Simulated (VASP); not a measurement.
# CuPdO2 (Pmmm) in VASP: further runs, part 2 of 2

VASP 6.6.1.

## 3. Single point, PBEsol

INCAR

```
PREC = Accurate
ENCUT = 520
EDIFF = 1E-6
ISMEAR = 1
SIGMA = 0.1
LREAL = F
LASPH = T
NELM = 80
ALGO = Normal
ISIF = 2
LWAVE = F
LCHARG = F
GGA = PS
NBANDS = 24
```

KPOINTS

```
regular mesh
0
Gamma
  7 7 4
```

POSCAR

```
CuPdO2
1.0
    2.9368750000      0.0000000000      0.0000000000
    0.0000000000      3.0198960000      0.0000000000
    0.0000000000      0.0000000000      5.2650910000
Cu Pd O
1 1 2
Direct
    0.5000000000      0.5000000000      0.5000000000
    0.0000000000      0.0000000000      0.0000000000
    0.0000000000      0.5000000000      0.7404890000
    0.0000000000      0.5000000000      0.2595110000
```

Potentials or basis: VASP PAW PBE potentials, release 64 (Cu, Pd, O).

Launch:

```sh
cat potpaw_PBE.64/Cu/POTCAR potpaw_PBE.64/Pd/POTCAR potpaw_PBE.64/O/POTCAR > POTCAR
mpirun -np 1 vasp_std > vasp.out
```

OUTCAR:

```text
PREC = Accurate
   ENCUT = 520
   EDIFF = 1E-6
   ISMEAR = 1
   LREAL = F
   LASPH = T
   NELM = 80
   ISIF = 2
   GGA = PS

 ion  position               nearest neighbor table
   1  0.500  0.500  0.500-   3 1.94   4 1.94   3 1.94   4 1.94
   2  0.000  0.000  0.000-   3 2.04   4 2.04   3 2.04   4 2.04
   3  0.000  0.500  0.740-   1 1.94   1 1.94   2 2.04   2 2.04
   4  0.000  0.500  0.260-   1 1.94   1 1.94   2 2.04   2 2.04

  LATTYP: Found a simple orthorhombic cell.
 ALAT       =     2.9368750000
 B/A-ratio  =     1.0282684827
 C/A-ratio  =     1.7927528410

  Lattice vectors:

 A1 = (   2.9368750000,   0.0000000000,   0.0000000000)
 A2 = (   0.0000000000,   3.0198960000,   0.0000000000)
 A3 = (   0.0000000000,   0.0000000000,   5.2650910000)

Analysis of symmetry for initial positions (statically):
=====================================================================
 Subroutine PRICEL returns:
 Original cell was already a primitive cell.

 Routine SETGRP: Setting up the symmetry group for a
 simple orthorhombic supercell.

 Subroutine GETGRP returns: Found  8 space group operations
 (whereof  8 operations were pure point group operations)
 out of a pool of  8 trial point group operations.

The static configuration has the point symmetry D_2h.

Analysis of symmetry for dynamics (positions and initial velocities):
=====================================================================
 Subroutine PRICEL returns:
 Original cell was already a primitive cell.

 Routine SETGRP: Setting up the symmetry group for a
 simple orthorhombic supercell.

 Subroutine GETGRP returns: Found  8 space group operations
 (whereof  8 operations were pure point group operations)
 out of a pool of  8 trial point group operations.

The dynamic configuration has the point symmetry D_2h.

 Subroutine INISYM returns: Found  8 space group operations
 (whereof  8 operations are pure point group operations),
 and found     1 'primitive' translations

----------------------------------------------------------------------------------------

                                     Primitive cell

  volume of cell :      46.6964

  direct lattice vectors                    reciprocal lattice vectors
     2.936875000  0.000000000  0.000000000     0.340497978  0.000000000  0.000000000
     0.000000000  3.019896000  0.000000000     0.000000000  0.331137231  0.000000000
     0.000000000  0.000000000  5.265091000     0.000000000  0.000000000  0.189930241

  length of vectors
     2.936875000  3.019896000  5.265091000     0.340497978  0.331137231  0.189930241

  position of ions in fractional coordinates (direct lattice)
     0.500000000  0.500000000  0.500000000
     0.000000000  0.000000000  0.000000000
     0.000000000  0.500000000  0.740489000
     0.000000000  0.500000000  0.259511000

  ion indices of the primitive-cell ions
   primitive index   ion index
                 1           1
                 2           2
                 3           3
                 4           4

----------------------------------------------------------------------------------------

 KPOINTS: regular mesh

Automatic generation of k-mesh.
 Grid dimensions read from file:
 generate k-points for:    7    7    4

 Generating k-lattice:

  Cartesian coordinates                     Fractional coordinates (reciprocal lattice)
     0.048642568  0.000000000  0.000000000     0.142857143  0.000000000  0.000000000
     0.000000000  0.047305319  0.000000000     0.000000000  0.142857143  0.000000000
     0.000000000  0.000000000  0.047482560     0.000000000  0.000000000  0.250000000

  Length of vectors
     0.048642568  0.047305319  0.047482560

  Shift w.r.t. Gamma in fractional coordinates (k-lattice)
     0.000000000  0.000000000  0.000000000

 Subroutine IBZKPT returns following result:
 ===========================================

 Found     48 irreducible k-points:

 Following reciprocal coordinates:
            Coordinates               Weight
  0.000000  0.000000  0.000000      1.000000
  0.142857  0.000000  0.000000      2.000000
  0.285714  0.000000  0.000000      2.000000
  0.428571  0.000000  0.000000      2.000000
  0.000000  0.142857  0.000000      2.000000
  0.142857  0.142857  0.000000      4.000000
[... 16 lines left out ...]
  0.285714  0.142857  0.250000      8.000000
  0.428571  0.142857  0.250000      8.000000
 [... further k-points ...]
   k-points           NKPTS =     48   k-points in BZ     NKDIM =     48   number of bands    NBANDS=     24
   number of dos      NEDOS =    301   number of ions     NIONS =      4
   total plane-waves  NPLWV =  23040
   dimension x,y,z NGX =    24 NGY =   24 NGZ =   40
   dimension x,y,z NGXF=    48 NGYF=   48 NGZF=   80
   ions per type =               1   1   2
   NGX,Y,Z   is equivalent  to a cutoff of  13.59, 13.21, 12.63 a.u.
   NGXF,Y,Z  is equivalent  to a cutoff of  27.17, 26.42, 25.26 a.u.
 SYSTEM =  unknown system
   PREC   = accura    normal or accurate (medium, high low for compatibility)
   ISTART =      0    job   : 0-new  1-cont  2-samecut
   ICHARG =      2    charge: 1-file 2-atom 10-const
   ISPIN  =      1    spin polarized calculation?
   LNONCOLLINEAR =      F non collinear calculations
   LSORBIT =      F    spin-orbit coupling
   LASPH  =      T    aspherical Exc in radial PAW
   ENCUT  =  520.0 eV  38.22 Ry    6.18 a.u.   5.46  5.62  9.79*2*pi/ulx,y,z
   NELM   =     80;   NELMIN=  2; NELMDL= -5     # of ELM steps
   EDIFF  = 0.1E-05   stopping-criterion for ELM
   LREAL  =      F    real-space projection
   EDIFFG = 0.1E-04   stopping-criterion for IOM
   NSW    =      0    number of steps for IOM
   IBRION =     -1    ionic relax: 0-MD 1-quasi-New 2-CG
   NFREE  =      0    steps in history (QN), initial steepest desc. (CG)
   ISIF   =      2    stress and relaxation
   ISYM   =      2    0-nonsym 1-usesym 2-fastsym
   POTIM  = 0.5000    time-step for ionic-motion
   TEBEG  =    0.0;   TEEND  =   0.0 temperature during run
   PSTRESS=    0.0 pullay stress
   NELECT =      33.0000    total number of electrons
   NUPDOWN=      -1.0000    fix difference up-down
   EMIN   =  10.00;   EMAX   =-10.00  energy-range for DOS
   EFERMI =   0.00;   METHOD = LEGACY
   ISMEAR =     1;   SIGMA  =   0.10  broadening in eV -4-tet -1-fermi 0-gaus
   EFERMI_NEDOS =   21; number of points for ismear=-14 and -15
   IALGO  =     38    algorithm
   IMIX   =      4    mixing-type and parameters
     AMIX     =   0.40;   BMIX     =  1.00
     AMIX_MAG =   1.60;   BMIX_MAG =  1.00
  volume/ion in A,a.u.               =      11.67        78.78
  Fermi-wavevector in a.u.,A,eV,Ry     =   1.458204  2.755607 28.930880  2.126360
  Thomas-Fermi vector in A             =   2.574916
   LORBIT       =      0    0 simple, 1 ext, 2 COOP (PROOUT), +10 PAW based schemes
   GGA     = PS    functional components
   LHFCALC =     F    Hartree Fock is set to
   AEXX    =    0.0000 exact exchange contribution
   IVDW    =     0    specifies the selected vdW correction
   LEPSILON=     F    determine dielectric tensor
   LRPA    =     F    only Hartree local field effects (RPA)
 non-spin polarized calculation
 Methfessel and Paxton  Order N= 1 SIGMA  =   0.10
  energy-cutoff  :      520.00
  volume of cell :       46.70
 maximum number of plane-waves:      1280
 NGX is ok and might be reduce to    24
   NGX = 11   NGY = 11   NGZ = 19

 number of electron      33.0000004 magnetization

 Free energy of the ion-electron system (eV)
  ---------------------------------------------------
  ext. energy  EPLUGINS =         0.00000000
  ---------------------------------------------------
  free energy    TOTEN  =       -22.90155466 eV

  energy without entropy =      -22.90176861  energy(sigma->0) =      -22.90162598

 E-fermi :   6.0671     XC(G=0): -11.8821

 val. band max:        6.0655224595   @ k =   0.2857   0.4286   0.5000
 cond. band min:       6.0830995740   @ k =   0.1429   0.2857   0.5000
 fundamental gap:      0.0175771145
 Fermi energy:         6.0671262581

 k-point     1 :       0.0000    0.0000    0.0000
  band No.  band energies     occupation
      1     -14.0320      2.00000
      2     -12.7353      2.00000
      3      -2.6237      2.00000
      4      -0.5961      2.00000
      5       0.1844      2.00000
      6       1.8582      2.00000
[... 637 lines left out ...]
     23      17.7535      0.00000
     24      18.7707      0.00000

 [... further k-points ...]

------------------------ aborting loop because EDIFF is reached ----------------------------------------

  FORCE on cell =-STRESS in cart. coord.  units (eV):
  Direction    XX          YY          ZZ          XY          YZ          ZX
  --------------------------------------------------------------------------------------
  -------------------------------------------------------------------------------------
  Total       -0.2641941     -0.7371920     -1.0497075      0.0000000      0.0000000      0.0000000
  in kB       -9.0646372    -25.2934376    -36.0160074      0.0000000      0.0000000      0.0000000
  external PRESSURE =     -23.4580274 kB  Pullay stress =       0.0000000 kB

 VOLUME and BASIS-vectors are now :
 -----------------------------------------------------------------------------
  energy-cutoff  :      520.00
  volume of cell :       46.70
      direct lattice vectors                 reciprocal lattice vectors
     2.936875000  0.000000000  0.000000000     0.340497978  0.000000000  0.000000000
     0.000000000  3.019896000  0.000000000     0.000000000  0.331137231  0.000000000
     0.000000000  0.000000000  5.265091000     0.000000000  0.000000000  0.189930241

 POSITION                                       TOTAL-FORCE (eV/Angst)
 -----------------------------------------------------------------------------------
      1.46844      1.50995      2.63255        -0.000000      0.000000      0.000000
      0.00000      0.00000      0.00000        -0.000000      0.000000      0.000000
      0.00000      1.50995      3.89874         0.000000      0.000000      0.181251
      0.00000      1.50995      1.36635        -0.000000      0.000000     -0.181251
 -----------------------------------------------------------------------------------
    total drift:                                0.000000      0.000000     -0.000000

  FREE ENERGIE OF THE ION-ELECTRON SYSTEM (eV)
  ---------------------------------------------------
  free  energy   TOTEN  =       -22.9015546644 eV

  energy  without entropy=      -22.9017686079  energy(sigma->0) =      -22.90162598
```

Wall time 2.9 min (1 thread of AMD EPYC 7R13, shared host); peak memory 0.17 GiB.

Results:

| Property | Result |
| --- | --- |
| Free energy | -22.9016 eV |
| Pressure | -2.3 GPa |
| Largest force | 0.181 eV/Å |
| Band gap on the k mesh | zero (an odd number of electrons rules out a gap without spin polarisation) |

Forces on the atoms (eV/Å):
```
Cu   0.000  0.000  0.000
Pd   0.000  0.000  0.000
O    0.000  0.000  0.181
O    0.000  0.000 -0.181
```

Levels at points of the mesh, in eV from the Fermi level:
```
           k point  band 13  band 14  band 15  band 16  band 17  band 18  band 19  band 20
(0.00, 0.00, 0.00)    -2.48    -2.08    -1.75    -1.66     0.85     1.58     1.72     5.56
(0.00, 0.00, 0.50)    -2.09    -1.76    -1.70    -0.91     0.04     1.09     3.16     4.12
```

Caveat: the PAW data sets were made with another functional, which shifts forces and pressure a little; an odd number of electrons without spin polarisation forces a metal; a magnetic or distorted state may lie lower; semilocal functionals often make such compounds metallic where correlation or magnetic order opens a gap, which also shifts bond lengths.
